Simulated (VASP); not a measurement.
A run of VASP 6.6.1:

Contents of INCAR:

```
SYSTEM = ScCo2
PREC = Accurate ; ENCUT = 520
EDIFF = 1E-6 ; ISMEAR = 0
SIGMA = 0.0137 ; LREAL = .False.
LASPH = .True. ; NELM = 100
ALGO = Fast ; ISIF = 2
LWAVE = .False. ; LCHARG = .False.
GGA = PE ; NBANDS = 38
```

File KPOINTS:

```
Automatic mesh
0
Gamma
  7 7 7
  0 0 0
```

File POSCAR:

```
ScCo2
1.0
    0.0000000000      3.4061527800      3.4061527800
    3.4061527800      0.0000000000      3.4061527800
    3.4061527800      3.4061527800      0.0000000000
Sc Co
2 4
Direct
    0.0000000000      0.0000000000      0.0000000000
    0.2500000000      0.2500000000      0.2500000000
    0.6250000000      0.6250000000      0.6250000000
    0.1250000000      0.6250000000      0.6250000000
    0.6250000000      0.6250000000      0.1250000000
    0.6250000000      0.1250000000      0.6250000000
```

Potentials or basis: VASP PAW PBE potentials, release 64 (Sc_sv, Co).

Run with:

```bash
$ cat potpaw_PBE.64/Sc_sv/POTCAR potpaw_PBE.64/Co/POTCAR > POTCAR
$ mpirun -np 1 vasp_std > vasp.out
```

Hardware: 1 thread of AMD EPYC 9R45 96-Core Processor (Zen 5) (shared host).

**Question.** How long does it take, and how much memory?

**Answer.** Wall time 68 s on 1 thread of AMD EPYC 9R45 96-Core Processor (Zen 5), with other jobs on the host, peak memory 0.19 GiB. Counts: scf iterations 20, k points 20.
